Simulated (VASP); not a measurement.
# SrMg (P-6m2) in VASP: a series of runs

The runs below take SrMg through single point, with PBEsol.

Program: VASP 6.6.1. These are calculated values, not measurements. Logs are shortened: lines on timing, memory, paths and dates and some standing lists are left out, and cuts for length are marked.

## Step 1: The cell of the first run

It takes space group P-6m2 (No. 187, hexagonal). The conventional cell has a = 4.136 Å, b = 4.136 Å, c = 15.380 Å, α = 90.00°, β = 90.00°, γ = 120.00°. Within 4.6 Å of Sr (site symmetry 3m) lie 4 Mg at 3.49 to 4.26 Å and 9 Sr at 4.14 to 4.18 Å. Sr (site symmetry -6m2) has 12 Sr at 4.14 to 4.18 Å within 5.4 Å. Within 3.9 Å of Mg (site symmetry -6m2) lie 6 Mg at 2.94 Å. Mg (site symmetry 3m) has 4 Mg at 2.94 to 3.43 Å and 3 Sr at 3.49 Å within 3.9 Å.

## Step 2: Single point, PBEsol

File INCAR:

```
SYSTEM = SrMg
PREC     = Accurate       ! precision mode
ENCUT    = 520            ! plane-wave cutoff, eV
EDIFF    = 1E-6           ! SCF threshold, eV
ISMEAR   = -1             ! smearing method
SIGMA    = 0.15           ! smearing width, eV
LREAL    = .FALSE.        ! projectors in reciprocal space
LASPH    = .TRUE.         ! aspherical terms in the spheres
NELM     = 100            ! most SCF steps
ALGO     = Normal         ! electronic algorithm
ISIF     = 2              ! what is computed and relaxed
LWAVE    = .FALSE.        ! write WAVECAR
LCHARG   = .TRUE.         ! write CHGCAR
GGA      = PS             ! functional
LELF     = .TRUE.         ! ELF
LVHAR    = .TRUE.       
NBANDS   = 27             ! bands
```

File KPOINTS:

```
Automatic mesh
0
G
  6 6 2
  0 0 0
```

File POSCAR:

```
SrMg
1.0
    4.1363551145      0.0000000000      0.0000000000
   -2.0681770709      3.5821885901      0.0000000000
    0.0000000000      0.0000000000     15.3803378237
Sr Mg
3 3
Direct
    0.6666666667      0.3333333333      0.7230690000
    0.0000000000      0.0000000000      0.5000000000
    0.6666666667      0.3333333333      0.2769310000
    0.6666666667      0.3333333333      0.0000000000
    0.0000000000      0.0000000000      0.8884420000
    0.0000000000      0.0000000000      0.1115580000
```

Potentials or basis: VASP PAW PBE potentials, release 64 (Sr_sv, Mg).

Command:

```
> cat potpaw_PBE.64/Sr_sv/POTCAR potpaw_PBE.64/Mg/POTCAR > POTCAR
> mpirun -np 1 vasp_std > vasp.out
```

OUTCAR:

```text
SYSTEM = SrMg
   PREC = Accurate
   ENCUT = 520
   EDIFF = 1E-6
   ISMEAR = -1
   LREAL = .FALSE.
   LASPH = .TRUE.
   NELM = 100
   ISIF = 2
   GGA = PS

 ion  position               nearest neighbor table
   1  0.667  0.333  0.723-   5 3.49   5 3.49   5 3.49   2 4.18   2 4.18   2 4.18   4 4.26
   2  0.000  0.000  0.500-   1 4.18   3 4.18   1 4.18   3 4.18   1 4.18   3 4.18
   3  0.667  0.333  0.277-   6 3.49   6 3.49   6 3.49   2 4.18   2 4.18   2 4.18   4 4.26
   4  0.667  0.333  0.000-   5 2.94   6 2.94   5 2.94   6 2.94   5 2.94   6 2.94   1 4.26   3 4.26

   5  0.000  0.000  0.888-   4 2.94   4 2.94   4 2.94   6 3.43   1 3.49   1 3.49   1 3.49
   6  0.000  0.000  0.112-   4 2.94   4 2.94   4 2.94   5 3.43   3 3.49   3 3.49   3 3.49

  LATTYP: Found a hexagonal cell.
 ALAT       =     4.1363551145
 C/A-ratio  =     3.7183310905

  Lattice vectors:

 A1 = (   4.1363551145,   0.0000000000,   0.0000000000)
 A2 = (  -2.0681770709,   3.5821885901,   0.0000000000)
 A3 = (   0.0000000000,   0.0000000000,  15.3803378237)

Analysis of symmetry for initial positions (statically):
=====================================================================
 Subroutine PRICEL returns:
 Original cell was already a primitive cell.

 Routine SETGRP: Setting up the symmetry group for a
 hexagonal supercell.

 Subroutine GETGRP returns: Found 12 space group operations
 (whereof 12 operations were pure point group operations)
 out of a pool of 24 trial point group operations.

The static configuration has the point symmetry D_3h.

Analysis of symmetry for dynamics (positions and initial velocities):
=====================================================================
 Subroutine PRICEL returns:
 Original cell was already a primitive cell.

 Routine SETGRP: Setting up the symmetry group for a
 hexagonal supercell.

 Subroutine GETGRP returns: Found 12 space group operations
 (whereof 12 operations were pure point group operations)
 out of a pool of 24 trial point group operations.

The dynamic configuration has the point symmetry D_3h.

 Subroutine INISYM returns: Found 12 space group operations
 (whereof 12 operations are pure point group operations),
 and found     1 'primitive' translations

----------------------------------------------------------------------------------------

                                     Primitive cell

  volume of cell :     227.8936
[... 80 lines left out ...]
   ISPIN  =      1    spin polarized calculation?
   LNONCOLLINEAR =      F non collinear calculations
   LSORBIT =      F    spin-orbit coupling
   LASPH  =      T    aspherical Exc in radial PAW
   ENCUT  =  520.0 eV  38.22 Ry    6.18 a.u.   7.69  7.69 28.60*2*pi/ulx,y,z
   NELM   =    100;   NELMIN=  2; NELMDL= -5     # of ELM steps
   EDIFF  = 0.1E-05   stopping-criterion for ELM
   LREAL  =      F    real-space projection
[... 7 lines left out ...]
   TEBEG  =    0.0;   TEEND  =   0.0 temperature during run
   PSTRESS=    0.0 pullay stress
   NELECT =      36.0000    total number of electrons
   NUPDOWN=      -1.0000    fix difference up-down
   EMIN   =  10.00;   EMAX   =-10.00  energy-range for DOS
   EFERMI =   0.00;   METHOD = LEGACY
   ISMEAR =    -1;   SIGMA  =   0.15  broadening in eV -4-tet -1-fermi 0-gaus
   EFERMI_NEDOS =   21; number of points for ismear=-14 and -15
   IALGO  =     38    algorithm
   IMIX   =      4    mixing-type and parameters
     AMIX     =   0.40;   BMIX     =  1.00
     AMIX_MAG =   1.60;   BMIX_MAG =  1.00
  volume/ion in A,a.u.               =      37.98       256.32
  Fermi-wavevector in a.u.,A,eV,Ry     =   0.884976  1.672363 10.655851  0.783183
  Thomas-Fermi vector in A             =   2.005948
   LORBIT       =      0    0 simple, 1 ext, 2 COOP (PROOUT), +10 PAW based schemes
   GGA     = PS    functional components
   LHFCALC =     F    Hartree Fock is set to
   AEXX    =    0.0000 exact exchange contribution
   IVDW    =     0    specifies the selected vdW correction
   LEPSILON=     F    determine dielectric tensor
   LRPA    =     F    only Hartree local field effects (RPA)
 non-spin polarized calculation
  energy-cutoff  :      520.00
  volume of cell :      227.89
 maximum number of plane-waves:      6190
 NGX is ok and might be reduce to    32
   NGX = 15   NGY = 15   NGZ = 57

 number of electron      36.0000000 magnetization

 Free energy of the ion-electron system (eV)
  ---------------------------------------------------
  ext. energy  EPLUGINS =         0.00000000
  ---------------------------------------------------
  free energy    TOTEN  =        -9.87708847 eV

  energy without entropy =       -9.41771039  energy(sigma->0) =       -9.64739943

 E-fermi :   1.7608     XC(G=0):  -7.8578

 val. band max:        1.7518863627   @ k =   0.3333   0.3333   0.0000
 cond. band min:       1.7677446865   @ k =   0.3333  -0.0000   0.5000
 fundamental gap:      0.0158583239
 Fermi energy:         1.7607744439

 k-point     1 :       0.0000    0.0000    0.0000
  band No.  band energies     occupation
      1     -34.5642      2.00000
      2     -34.3039      2.00000
      3     -34.3037      2.00000
      4     -16.6131      2.00000
      5     -16.4783      2.00000
      6     -16.4783      2.00000
[... 409 lines left out ...]
     26       3.1187      0.00023
     27       4.1960      0.00000

------------------------ aborting loop because EDIFF is reached ----------------------------------------

  FORCE on cell =-STRESS in cart. coord.  units (eV):
  Direction    XX          YY          ZZ          XY          YZ          ZX
  --------------------------------------------------------------------------------------
  -------------------------------------------------------------------------------------
  Total        0.8463284      0.8463284      2.4819947      0.0000001      0.0000000     -0.0000000
  in kB        5.9500056      5.9500055     17.4493519      0.0000008      0.0000000     -0.0000000
  external PRESSURE =       9.7831210 kB  Pullay stress =       0.0000000 kB

 VOLUME and BASIS-vectors are now :
 -----------------------------------------------------------------------------
  energy-cutoff  :      520.00
  volume of cell :      227.89
      direct lattice vectors                 reciprocal lattice vectors
     4.136355114  0.000000000  0.000000000     0.241758740  0.139579441  0.000000000
    -2.068177071  3.582188590  0.000000000     0.000000000  0.279158948  0.000000000
     0.000000000  0.000000000 15.380337824     0.000000000  0.000000000  0.065018078

 POSITION                                       TOTAL-FORCE (eV/Angst)
 -----------------------------------------------------------------------------------
      2.06818      1.19406     11.12105        -0.000000     -0.000000     -0.073156
      0.00000      0.00000      7.69017         0.000000      0.000000      0.000000
      2.06818      1.19406      4.25929        -0.000000     -0.000000      0.073156
      2.06818      1.19406      0.00000         0.000000     -0.000000      0.000000
      0.00000      0.00000     13.66454         0.000000      0.000000     -0.251294
      0.00000      0.00000      1.71580         0.000000      0.000000      0.251294
 -----------------------------------------------------------------------------------
    total drift:                               -0.000000      0.000000      0.000000

  FREE ENERGIE OF THE ION-ELECTRON SYSTEM (eV)
  ---------------------------------------------------
  free  energy   TOTEN  =        -9.8770884701 eV

  energy  without entropy=       -9.4177103854  energy(sigma->0) =       -9.64739943
```

OSZICAR:

```text
N       E                     dE             d eps       ncg     rms          rms(c)
DAV:   1     0.208765109756E+03    0.20877E+03   -0.15421E+04   756   0.109E+03
DAV:   2     0.932116952520E+01   -0.19944E+03   -0.19530E+03   887   0.247E+02
DAV:   3    -0.865267580726E+01   -0.17974E+02   -0.17760E+02  1234   0.543E+01
DAV:   4    -0.995804584503E+01   -0.13054E+01   -0.13010E+01  1072   0.130E+01
DAV:   5    -0.100010985802E+02   -0.43053E-01   -0.43039E-01  1112   0.248E+00    0.265E+01
DAV:   6    -0.992457165524E+01    0.76527E-01   -0.70929E-01   887   0.222E+00    0.126E+01
DAV:   7    -0.103304081173E+02   -0.40584E+00   -0.52790E+00   902   0.380E+00    0.101E+01
DAV:   8    -0.991998226102E+01    0.41043E+00   -0.14928E+00   927   0.189E+00    0.359E+00
DAV:   9    -0.987678845259E+01    0.43194E-01   -0.32750E-01  1018   0.961E-01    0.320E-01
DAV:  10    -0.987706254329E+01   -0.27409E-03   -0.96347E-03   957   0.325E-01    0.251E-01
DAV:  11    -0.987709984505E+01   -0.37302E-04   -0.56804E-04  1152   0.802E-02    0.130E-01
DAV:  12    -0.987708713626E+01    0.12709E-04   -0.12729E-04  1101   0.439E-02    0.341E-02
DAV:  13    -0.987708816327E+01   -0.10270E-05   -0.10813E-05  1104   0.136E-02    0.207E-02
DAV:  14    -0.987708847009E+01   -0.30683E-06   -0.18038E-06   624   0.680E-03
   1 F= -.98770885E+01 E0= -.96473994E+01  d E =-.459378E+00
```

stdout:

```text
POSCAR found type information on POSCAR SrMg
 POSCAR found :  2 types and       6 ions
 scaLAPACK will be used
 -----------------------------------------------------------------------------
|                                                                             |
|                                                                             |
|     You enforced a specific xc type in the INCAR file but a different       |
|     I HOPE YOU KNOW WHAT YOU ARE DOING!                                     |
|                                                                             |
 -----------------------------------------------------------------------------

 LDA part: xc-table for (Slater+PW92), standard interpolation
 POSCAR, INCAR and KPOINTS ok, starting setup
 FFT: planning ... GRIDC
 FFT: planning ... GRID_SOFT
 FFT: planning ... GRID
 WAVECAR not read
 entering main loop
```

Wall time 1.8 min (1 thread of Intel Xeon 8259CL, shared host); peak memory 0.37 GiB.

Results:

* Free energy: -9.8771 eV
* Pressure: 1.0 GPa
* Largest force: 0.251 eV/Å
* Band gap on the k mesh: zero (bands 18 and 19 overlap by 0.52 eV)

Forces in eV/Å, atoms in the order of the input:
```
Sr   0.000  0.000 -0.073
Sr   0.000  0.000  0.000
Sr   0.000  0.000  0.073
Mg   0.000  0.000  0.000
Mg   0.000  0.000 -0.251
Mg   0.000  0.000  0.251
```

Levels at points of the mesh, in eV from the Fermi level:
```
           k point  band 15  band 16  band 17  band 18  band 19  band 20  band 21  band 22
(0.00, 0.00, 0.00)    -3.43    -1.95    -1.74     0.32     0.77     2.02     2.43     2.43
(0.50, 0.00, 0.00)    -1.60    -1.01    -0.87    -0.52    -0.04     0.22     0.48     0.49
(0.00, 0.00, 0.50)    -2.94    -2.79    -1.07    -0.17     1.29     1.67     2.44     2.44
(0.50, 0.00, 0.50)    -1.60    -1.08    -0.67    -0.66     0.08     0.17     0.42     0.45
```

Caveat: the PAW data sets were made with another functional, which shifts forces and pressure a little.

## Step 3: Single point, PBEsol

This run uses another cell than the first one, of 39.08 Å³/atom.

File INCAR:

```
PREC = Accurate ; ENCUT = 520
EDIFF = 1E-6 ; ISMEAR = -1
SIGMA = 0.15 ; LREAL = F
LASPH = T ; NELM = 100
ALGO = Normal ; ISIF = 2
LWAVE = F ; LCHARG = F
GGA = PS ; NBANDS = 27
```

File KPOINTS:

```
Automatic mesh
0
Gamma
  6 6 2
```

POSCAR: that of step 2 with these lines changed.

```diff
@@ -2,5 +2,5 @@
 1.0
-    4.1363551145      0.0000000000      0.0000000000
-   -2.0681770709      3.5821885901      0.0000000000
-    0.0000000000      0.0000000000     15.3803378237
+    4.1759398653      0.0000000000      0.0000000000
+   -2.0879694417      3.6164699897      0.0000000000
+    0.0000000000      0.0000000000     15.5275270334
 Sr Mg
```

Potentials or basis: VASP PAW PBE potentials, release 64 (Sr_sv, Mg).

Command:

```
> cat potpaw_PBE.64/Sr_sv/POTCAR potpaw_PBE.64/Mg/POTCAR > POTCAR
> mpirun -np 1 vasp_std > vasp.out
```

Run time: 1.8 min. Hardware: 1 thread of Intel Xeon 8259CL, shared host; peak memory 0.37 GiB.

It converged, with:

```
Free energy            : -9.9058 eV
Pressure               : 0.4 GPa
Largest force          : 0.224 eV/Å
Band gap on the k mesh : zero (bands 18 and 19 overlap by 0.51 eV)
```

Forces on the atoms (eV/Å):
```
Sr   0.000  0.000 -0.042
Sr   0.000  0.000  0.000
Sr   0.000  0.000  0.042
Mg   0.000  0.000  0.000
Mg   0.000  0.000 -0.224
Mg   0.000  0.000  0.224
```

Stress tensor (GPa, compression positive):
```
0.10 0.00 0.00
0.00 0.10 0.00
0.00 0.00 1.07
```

Levels at points of the mesh, in eV from the Fermi level:
| k point | band 16 | band 17 | band 18 | band 19 | band 20 | band 21 |
| --- | --- | --- | --- | --- | --- | --- |
| (0.00, 0.00, 0.00) | -1.94 | -1.73 | 0.32 | 0.75 | 2.01 | 2.41 |
| (0.50, 0.00, 0.00) | -0.98 | -0.86 | -0.51 | -0.03 | 0.19 | 0.48 |
| (0.00, 0.00, 0.50) | -2.76 | -1.05 | -0.19 | 1.29 | 1.65 | 2.41 |
| (0.50, 0.00, 0.50) | -1.05 | -0.67 | -0.64 | 0.06 | 0.15 | 0.43 |

Caveat: the PAW data sets were made with another functional, which shifts forces and pressure a little.

The gap in the log of VASP goes by the Fermi energy; the results here count the filled bands.